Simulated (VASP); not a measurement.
LuC2:

```xyz
3
Lattice="-1.7830 1.7830 3.0290 1.7830 -1.7830 3.0290 1.7830 1.7830 -3.0290" Properties=species:S:1:pos:R:3 pbc="T T T"
Lu    0.0000    0.0000    0.0000
C     0.0000    0.0000    2.3751
C     0.0000    0.0000    3.6828
```

The cell comes from a database or a generator and needn't be the stable form of this composition.

| Quantity | Value |
| --- | --- |
| Program | VASP 6.6.1 |
| Task | single point |
| Functional | PBE |
| Potentials or basis | VASP PAW PBE potentials, release 64 (Lu, C) |
| Cutoff | 900 eV |
| k mesh | 8 × 8 × 8 |
| Occupations | gaussian, width 0.02 eV |
| Spin | no spin polarisation |

On this cell: pressure 0.6 GPa; largest force 0.055 eV/Å; band gap on the k mesh none (metal or under the smearing width).

The same run follows on a disturbed copy (grid = ENCUT=900 k=8x8x8 ISMEAR=0 SIGMA=0.02 PREC=Accurate EDIFF=1e-08 LREAL=False ADDGRID=False LASPH=True; atoms moved at random, drawn with an rms of 0.1 Å):

```
Lu C
1.0
    -1.78296    1.78296    3.02895
     1.78296   -1.78296    3.02895
     1.78296    1.78296   -3.02895
Lu C
1 2
Direct
  0.00078 0.98686 0.00010
  0.40353 0.35909 0.96339
  0.59353 0.59624 0.97754
```

Problem. What does the disturbed cell give?

Solution. The energy (extrapolated to zero smearing) moves by +53.4 meV/atom; pressure 6.1 GPa; largest force 3.709 eV/Å; band gap on the k mesh none (metal or under the smearing width).

Forces on the atoms (eV/Å):
```
Lu  -0.539 -0.332  0.540
C    0.526  0.027 -3.672
C    0.013  0.305  3.132
```

Stress tensor (GPa, compression positive):
```
 1.80  0.00  2.78
 0.00  1.83 -1.31
 2.78 -1.31 14.82
```

Timing: of two timed runs behind this (PBE single point; inputs of 3 atoms), the shorter took 2.6 min of wall time and the longer 11 min, on one MPI rank of Intel Xeon Platinum 8488C (Sapphire Rapids). Launch command: `mpirun -np 1 vasp_std > vasp.out`. The hosts were shared with other jobs, which can slow a run.
